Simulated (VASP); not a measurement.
# SrTl (P4/mmm) in VASP: a series of runs

SrTl is run at these levels: PBEsol; tasks: single point.

Everything below comes from runs of VASP 6.6.1. Logs are shortened: lines on timing, memory, paths and dates and some standing lists are left out, and cuts for length are marked.

## (1) The cell of the first run

The structure is tetragonal, space group P4/mmm (No. 123). Conventional cell: a = 4.032 Å, b = 4.032 Å, c = 4.153 Å, α = 90.00°, β = 90.00°, γ = 90.00°. Sr (site symmetry 4/mmm) has 8 Tl at 3.53 Å and 6 Sr at 4.03 to 4.15 Å within 4.6 Å. Within 4.6 Å of Tl (site symmetry 4/mmm) lie 8 Sr at 3.53 Å and 6 Tl at 4.03 to 4.15 Å.

## (2) Single point, PBEsol (strain +0.000 along x and y, +0.030 along z)

Input file INCAR:

```
PREC     = Accurate       # precision mode
ENCUT    = 520            # plane-wave cutoff, eV
EDIFF    = 1E-6           # SCF threshold, eV
ISMEAR   = 0              # smearing method
SIGMA    = 0.15           # smearing width, eV
LREAL    = False          # projectors in reciprocal space
LASPH    = True           # aspherical terms in the spheres
NELM     = 100            # most SCF steps
ALGO     = Fast           # electronic algorithm
ISIF     = 2              # what is computed and relaxed
LWAVE    = False          # write WAVECAR
LCHARG   = True           # write CHGCAR
GGA      = PS             # functional
LELF     = True           # ELF
LVHAR    = True         
NBANDS   = 18             # bands
```

Input file KPOINTS:

```
regular mesh
0
Gamma
  12 12 12
```

Input file POSCAR:

```
SrTl
1.0
    4.0320000000      0.0000000000      0.0000000000
    0.0000000000      4.0320000000      0.0000000000
    0.0000000000      0.0000000000      4.1529600000
Sr Tl
1 1
Direct
    0.0000000000      0.0000000000      0.0000000000
    0.5000000000      0.5000000000      0.5000000000
```

Potentials or basis: VASP PAW PBE potentials, release 64 (Sr_sv, Tl_d).

Started as:

```
cat potpaw_PBE.64/Sr_sv/POTCAR potpaw_PBE.64/Tl_d/POTCAR > POTCAR
mpirun -np 1 vasp_std > vasp.out
```

OUTCAR:

```text
PREC = Accurate
   ENCUT = 520
   EDIFF = 1E-6
   ISMEAR = 0
   LREAL = False
   LASPH = True
   NELM = 100
   ISIF = 2
   GGA = PS

 ion  position               nearest neighbor table
   1  0.000  0.000  0.000-   2 3.53   2 3.53   2 3.53   2 3.53   2 3.53   2 3.53   2 3.53   2 3.53

   2  0.500  0.500  0.500-   1 3.53   1 3.53   1 3.53   1 3.53   1 3.53   1 3.53   1 3.53   1 3.53

  LATTYP: Found a simple tetragonal cell.
 ALAT       =     4.0320000000
 C/A-ratio  =     1.0300000000

  Lattice vectors:

 A1 = (   4.0320000000,   0.0000000000,   0.0000000000)
 A2 = (   0.0000000000,   4.0320000000,   0.0000000000)
 A3 = (   0.0000000000,   0.0000000000,   4.1529600000)

Analysis of symmetry for initial positions (statically):
=====================================================================
 Subroutine PRICEL returns:
 Original cell was already a primitive cell.

 Routine SETGRP: Setting up the symmetry group for a
 simple tetragonal supercell.

 Subroutine GETGRP returns: Found 16 space group operations
 (whereof 16 operations were pure point group operations)
 out of a pool of 16 trial point group operations.

The static configuration has the point symmetry D_4h.

Analysis of symmetry for dynamics (positions and initial velocities):
=====================================================================
 Subroutine PRICEL returns:
 Original cell was already a primitive cell.

 Routine SETGRP: Setting up the symmetry group for a
 simple tetragonal supercell.

 Subroutine GETGRP returns: Found 16 space group operations
 (whereof 16 operations were pure point group operations)
 out of a pool of 16 trial point group operations.

The dynamic configuration has the point symmetry D_4h.

 Subroutine INISYM returns: Found 16 space group operations
 (whereof 16 operations are pure point group operations),
 and found     1 'primitive' translations

----------------------------------------------------------------------------------------

                                     Primitive cell

  volume of cell :      67.5148

  direct lattice vectors                    reciprocal lattice vectors
     4.032000000  0.000000000  0.000000000     0.248015873  0.000000000  0.000000000
     0.000000000  4.032000000  0.000000000     0.000000000  0.248015873  0.000000000
     0.000000000  0.000000000  4.152960000     0.000000000  0.000000000  0.240792110

  length of vectors
     4.032000000  4.032000000  4.152960000     0.248015873  0.248015873  0.240792110

  position of ions in fractional coordinates (direct lattice)
     0.000000000  0.000000000  0.000000000
     0.500000000  0.500000000  0.500000000

  ion indices of the primitive-cell ions
   primitive index   ion index
                 1           1
                 2           2

----------------------------------------------------------------------------------------

 KPOINTS: regular mesh

Automatic generation of k-mesh.
 Grid dimensions read from file:
 generate k-points for:   12   12   12

 Generating k-lattice:

  Cartesian coordinates                     Fractional coordinates (reciprocal lattice)
     0.020667989  0.000000000  0.000000000     0.083333333  0.000000000  0.000000000
     0.000000000  0.020667989  0.000000000     0.000000000  0.083333333  0.000000000
     0.000000000  0.000000000  0.020066009     0.000000000  0.000000000  0.083333333

  Length of vectors
     0.020667989  0.020667989  0.020066009

  Shift w.r.t. Gamma in fractional coordinates (k-lattice)
     0.000000000  0.000000000  0.000000000

 Subroutine IBZKPT returns following result:
 ===========================================

 Found    196 irreducible k-points:

 Following reciprocal coordinates:
            Coordinates               Weight
  0.000000  0.000000  0.000000      1.000000
  0.083333  0.000000  0.000000      4.000000
  0.166667  0.000000  0.000000      4.000000
  0.250000  0.000000  0.000000      4.000000
  0.333333  0.000000  0.000000      4.000000
  0.416667  0.000000  0.000000      4.000000
[... 16 lines left out ...]
  0.333333  0.333333  0.000000      4.000000
  0.416667  0.333333  0.000000      8.000000
 [... further k-points ...]
   k-points           NKPTS =    196   k-points in BZ     NKDIM =    196   number of bands    NBANDS=     18
   number of dos      NEDOS =    301   number of ions     NIONS =      2
   total plane-waves  NPLWV =  28800
   dimension x,y,z NGX =    30 NGY =   30 NGZ =   32
   dimension x,y,z NGXF=    60 NGYF=   60 NGZF=   64
   ions per type =               1   1
   NGX,Y,Z   is equivalent  to a cutoff of  12.37, 12.37, 12.81 a.u.
   NGXF,Y,Z  is equivalent  to a cutoff of  24.74, 24.74, 25.62 a.u.
 SYSTEM =  unknown system
   PREC   = accura    normal or accurate (medium, high low for compatibility)
   ISTART =      0    job   : 0-new  1-cont  2-samecut
   ICHARG =      2    charge: 1-file 2-atom 10-const
   ISPIN  =      1    spin polarized calculation?
   LNONCOLLINEAR =      F non collinear calculations
   LSORBIT =      F    spin-orbit coupling
   LASPH  =      T    aspherical Exc in radial PAW
   ENCUT  =  520.0 eV  38.22 Ry    6.18 a.u.   7.50  7.50  7.72*2*pi/ulx,y,z
   NELM   =    100;   NELMIN=  2; NELMDL= -5     # of ELM steps
   EDIFF  = 0.1E-05   stopping-criterion for ELM
   LREAL  =      F    real-space projection
[... 7 lines left out ...]
   TEBEG  =    0.0;   TEEND  =   0.0 temperature during run
   PSTRESS=    0.0 pullay stress
   NELECT =      23.0000    total number of electrons
   NUPDOWN=      -1.0000    fix difference up-down
   EMIN   =  10.00;   EMAX   =-10.00  energy-range for DOS
   EFERMI =   0.00;   METHOD = LEGACY
   ISMEAR =     0;   SIGMA  =   0.15  broadening in eV -4-tet -1-fermi 0-gaus
   EFERMI_NEDOS =   21; number of points for ismear=-14 and -15
   IALGO  =     68    algorithm
   IMIX   =      4    mixing-type and parameters
     AMIX     =   0.40;   BMIX     =  1.00
     AMIX_MAG =   1.60;   BMIX_MAG =  1.00
  volume/ion in A,a.u.               =      33.76       227.81
  Fermi-wavevector in a.u.,A,eV,Ry     =   1.143364  2.160645 17.786641  1.307281
  Thomas-Fermi vector in A             =   2.280059
   LORBIT       =      0    0 simple, 1 ext, 2 COOP (PROOUT), +10 PAW based schemes
   GGA     = PS    functional components
   LHFCALC =     F    Hartree Fock is set to
   AEXX    =    0.0000 exact exchange contribution
   IVDW    =     0    specifies the selected vdW correction
   LEPSILON=     F    determine dielectric tensor
   LRPA    =     F    only Hartree local field effects (RPA)
 non-spin polarized calculation
 RMM-DIIS sequential band-by-band and
 Gauss-broadening in eV      SIGMA  =   0.15
  energy-cutoff  :      520.00
  volume of cell :       67.51
 maximum number of plane-waves:      1847
 NGX is ok and might be reduce to    30
   NGX = 15   NGY = 15   NGZ = 15

 number of electron      23.0000001 magnetization

 Free energy of the ion-electron system (eV)
  ---------------------------------------------------
  ext. energy  EPLUGINS =         0.00000000
  ---------------------------------------------------
  free energy    TOTEN  =        -5.40637421 eV

  energy without entropy =       -5.38956333  energy(sigma->0) =       -5.39796877

 E-fermi :   4.1171     XC(G=0):  -9.3247

 val. band max:        4.1047592786   @ k =   0.4167   0.1667   0.2500
 cond. band min:       4.1275820518   @ k =   0.3333   0.2500   0.1667
 fundamental gap:      0.0228227731
 Fermi energy:         4.1171382814

 k-point     1 :       0.0000    0.0000    0.0000
  band No.  band energies     occupation
      1     -31.6647      2.00000
      2     -13.6443      2.00000
      3     -13.6268      2.00000
      4     -13.6268      2.00000
      5      -7.2797      2.00000
      6      -7.2629      2.00000
[... 10 lines left out ...]
     17       9.0607      0.00000
     18       9.0787      0.00000

 k-point     2 :       0.0833    0.0000    0.0000
  band No.  band energies     occupation
      1     -31.6639      2.00000
      2     -13.6433      2.00000
      3     -13.6424      2.00000
      4     -13.6259      2.00000
      5      -7.2729      2.00000
      6      -7.2580      2.00000
[... 10 lines left out ...]
     17       9.0673      0.00000
     18       9.2188      0.00000

 k-point     3 :       0.1667    0.0000    0.0000
  band No.  band energies     occupation
      1     -31.6619      2.00000
      2     -13.6847      2.00000
      3     -13.6406      2.00000
      4     -13.6232      2.00000
      5      -7.2651      2.00000
      6      -7.2341      2.00000
[... 10 lines left out ...]
     17       9.5890      0.00000
     18       9.7711      0.00000

 k-point     4 :       0.2500    0.0000    0.0000
  band No.  band energies     occupation
      1     -31.6591      2.00000
      2     -13.7414      2.00000
      3     -13.6370      2.00000
      4     -13.6196      2.00000
      5      -7.2599      2.00000
      6      -7.1960      2.00000
[... 10 lines left out ...]
     17      10.1320      0.00000
     18      10.3200      0.00000

 k-point     5 :       0.3333    0.0000    0.0000
  band No.  band energies     occupation
      1     -31.6563      2.00000
      2     -13.7972      2.00000
      3     -13.6333      2.00000
      4     -13.6160      2.00000
      5      -7.2555      2.00000
      6      -7.1849      2.00000
[... 10 lines left out ...]
     17      10.8059      0.00000
     18      10.9929      0.00000

 k-point     6 :       0.4167    0.0000    0.0000
  band No.  band energies     occupation
      1     -31.6542      2.00000
      2     -13.8374      2.00000
      3     -13.6306      2.00000
      4     -13.6133      2.00000
      5      -7.2523      2.00000
      6      -7.1895      2.00000
[... 10 lines left out ...]
     17      10.8148      0.00000
     18      11.1338      0.00000

 k-point     7 :       0.5000    0.0000    0.0000
  band No.  band energies     occupation
      1     -31.6535      2.00000
      2     -13.8520      2.00000
      3     -13.6297      2.00000
      4     -13.6123      2.00000
      5      -7.2512      2.00000
      6      -7.1912      2.00000
[... 10 lines left out ...]
     17      10.0869      0.00000
     18      10.9342      0.00000

 k-point     8 :       0.0833    0.0833    0.0000
  band No.  band energies     occupation
      1     -31.6632      2.00000
      2     -13.6434      2.00000
      3     -13.6423      2.00000
      4     -13.6392      2.00000
      5      -7.2636      2.00000
      6      -7.2558      2.00000
[... 10 lines left out ...]
     17       8.9193      0.00000
     18       9.4651      0.00000
[... 229 lines left out ...]
     17       8.6399      0.00000
     18      10.9432      0.00000

 k-point    20 :       0.3333    0.2500    0.0000
  band No.  band energies     occupation
      1     -31.6509      2.00000
      2     -13.7790      2.00000
      3     -13.7177      2.00000
      4     -13.6217      2.00000
      5      -7.2190      2.00000
      6      -7.2087      2.00000
[... 10 lines left out ...]
     17       9.0822      0.00000
     18      10.9647      0.00000

 k-point    21 :       0.4167    0.2500    0.0000
  band No.  band energies     occupation
      1     -31.6489      2.00000
      2     -13.8160      2.00000
      3     -13.7128      2.00000
      4     -13.6180      2.00000
      5      -7.2299      2.00000
      6      -7.2057      2.00000
[... 10 lines left out ...]
     17       9.5352      0.00000
     18      10.7167      0.00000

 k-point    22 :       0.5000    0.2500    0.0000
  band No.  band energies     occupation
      1     -31.6482      2.00000
      2     -13.8295      2.00000
      3     -13.7109      2.00000
      4     -13.6166      2.00000
      5      -7.2339      2.00000
      6      -7.2055      2.00000
[... 10 lines left out ...]
     17       9.6894      0.00000
     18      10.5367      0.00000

 k-point    23 :       0.3333    0.3333    0.0000
  band No.  band energies     occupation
      1     -31.6482      2.00000
      2     -13.7746      2.00000
      3     -13.7628      2.00000
      4     -13.6159      2.00000
      5      -7.2384      2.00000
      6      -7.2061      2.00000
[... 10 lines left out ...]
     17       9.3007      0.00000
     18      10.5101      0.00000

 k-point    24 :       0.4167    0.3333    0.0000
  band No.  band energies     occupation
      1     -31.6462      2.00000
      2     -13.8053      2.00000
      3     -13.7615      2.00000
      4     -13.6117      2.00000
      5      -7.2523      2.00000
      6      -7.2110      2.00000
[... 10 lines left out ...]
     17       9.6187      0.00000
     18      10.0593      0.00000

 [... further k-points ...]

------------------------ aborting loop because EDIFF is reached ----------------------------------------

  FORCE on cell =-STRESS in cart. coord.  units (eV):
  Direction    XX          YY          ZZ          XY          YZ          ZX
  --------------------------------------------------------------------------------------
  -------------------------------------------------------------------------------------
  Total       -0.4081324     -0.4081324     -0.5440684      0.0000000     -0.0000000      0.0000000
  in kB       -9.6852954     -9.6852954    -12.9111617      0.0000000     -0.0000000      0.0000000
  external PRESSURE =     -10.7605842 kB  Pullay stress =       0.0000000 kB

 VOLUME and BASIS-vectors are now :
 -----------------------------------------------------------------------------
  energy-cutoff  :      520.00
  volume of cell :       67.51
      direct lattice vectors                 reciprocal lattice vectors
     4.032000000  0.000000000  0.000000000     0.248015873  0.000000000  0.000000000
     0.000000000  4.032000000  0.000000000     0.000000000  0.248015873  0.000000000
     0.000000000  0.000000000  4.152960000     0.000000000  0.000000000  0.240792110

 POSITION                                       TOTAL-FORCE (eV/Angst)
 -----------------------------------------------------------------------------------
      0.00000      0.00000      0.00000         0.000000      0.000000      0.000000
      2.01600      2.01600      2.07648         0.000000      0.000000      0.000000
 -----------------------------------------------------------------------------------
    total drift:                                0.000000      0.000000      0.000000

  FREE ENERGIE OF THE ION-ELECTRON SYSTEM (eV)
  ---------------------------------------------------
  free  energy   TOTEN  =        -5.4063742106 eV

  energy  without entropy=       -5.3895633318  energy(sigma->0) =       -5.39796877
```

Run time: 2.5 min. Hardware: 1 thread of Intel Xeon 6975P-C (Granite Rapids), shared host; peak memory 0.36 GiB.

Results:

```
Free energy            : -5.4064 eV
Pressure               : -1.1 GPa
Band gap on the k mesh : zero (an odd number of electrons rules out a gap without spin polarisation)
```

Levels at points of the mesh, in eV from the Fermi level:
```
           k point  band 7  band 8  band 9  band 10  band 11  band 12  band 13  band 14  band 15  band 16
(0.00, 0.00, 0.00)  -11.28  -11.28  -11.27    -7.80     1.20     1.25     2.51     2.96     2.96     4.12
(0.50, 0.00, 0.00)  -11.30  -11.27  -11.24    -6.31    -2.92     1.36     1.63     1.76     4.95     5.93
(0.50, 0.50, 0.00)  -11.34  -11.30  -11.15    -5.84    -0.78    -0.78     1.01     3.52     3.52     4.24
(0.00, 0.00, 0.50)  -11.30  -11.27  -11.25    -6.45    -2.97     1.57     1.71     1.71     5.07     5.52
(0.50, 0.00, 0.50)  -11.32  -11.32  -11.16    -5.98    -0.91    -0.79     0.86     3.68     3.80     4.56
(0.50, 0.50, 0.50)  -11.33  -11.16  -11.15    -4.73    -1.39    -1.39    -1.37     4.19     4.23     4.23
```

Caveat: the cell differs from its parent crystal (strain +0.000 along x and y, +0.030 along z); the PAW data sets were made with another functional, which shifts forces and pressure a little; spin-orbit coupling is left out, which moves the levels of the heavy elements.

## (3) Single point, PBEsol (strain +0.030 along x and y, -0.030 along z)

Input file INCAR:

```
SYSTEM = SrTl
PREC     = Accurate       ! precision mode
ENCUT    = 520            ! plane-wave cutoff, eV
EDIFF    = 1E-6           ! SCF threshold, eV
ISMEAR   = 0              ! smearing method
SIGMA    = 0.15           ! smearing width, eV
LREAL    = .False.        ! projectors in reciprocal space
LASPH    = .True.         ! aspherical terms in the spheres
NELM     = 80             ! most SCF steps
ALGO     = Fast           ! electronic algorithm
ISIF     = 2              ! what is computed and relaxed
LWAVE    = .False.        ! write WAVECAR
LCHARG   = .True.         ! write CHGCAR
GGA      = PS             ! functional
LELF     = .True.         ! ELF
LVHAR    = .True.       
NBANDS   = 18             ! bands
```

Input file KPOINTS:

```
regular mesh
0
Gamma
  12 12 12
  0 0 0
```

Input file POSCAR:

```
SrTl
1.0
    4.1529600000      0.0000000000      0.0000000000
    0.0000000000      4.1529600000      0.0000000000
    0.0000000000      0.0000000000      3.9110400000
Sr Tl
1 1
Direct
    0.0000000000      0.0000000000      0.0000000000
    0.5000000000      0.5000000000      0.5000000000
```

Potentials or basis: VASP PAW PBE potentials, release 64 (Sr_sv, Tl_d).

Started as:

```
cat potpaw_PBE.64/Sr_sv/POTCAR potpaw_PBE.64/Tl_d/POTCAR > POTCAR
mpirun -np 1 vasp_std > vasp.out
```

Wall time 98 s (1 thread of Intel Xeon 6975P-C (Granite Rapids), shared host); peak memory 0.37 GiB.

Results (log left out):

```yaml
Free_energy: -5.3996 eV
Pressure: -1.0 GPa
Band_gap_on_the_k_mesh: zero (an odd number of electrons rules out a gap without spin polarisation)
```

Stress tensor (GPa, compression positive):
```
-1.41  0.00  0.00
 0.00 -1.41  0.00
 0.00  0.00 -0.30
```

Levels at points of the mesh, in eV from the Fermi level:
```
           k point  band 9  band 10  band 11  band 12  band 13  band 14
(0.00, 0.00, 0.00)  -11.26    -7.80     1.20     1.22     2.51     2.51
(0.50, 0.00, 0.00)  -11.24    -6.45    -2.96     1.32     1.55     2.14
(0.50, 0.50, 0.00)  -11.16    -6.12    -0.91    -0.91     0.72     3.98
(0.00, 0.00, 0.50)  -11.20    -6.14    -2.85     1.42     1.42     1.73
(0.50, 0.00, 0.50)  -11.14    -5.81    -0.89    -0.64     1.03     3.39
(0.50, 0.50, 0.50)  -11.13    -4.70    -1.39    -1.36    -1.36     4.21
```

Caveat: the cell differs from its parent crystal (strain +0.030 along x and y, -0.030 along z); the PAW data sets were made with another functional, which shifts forces and pressure a little; spin-orbit coupling is left out, which moves the levels of the heavy elements.

The gap in the log of VASP goes by the Fermi energy; the results here count the filled bands.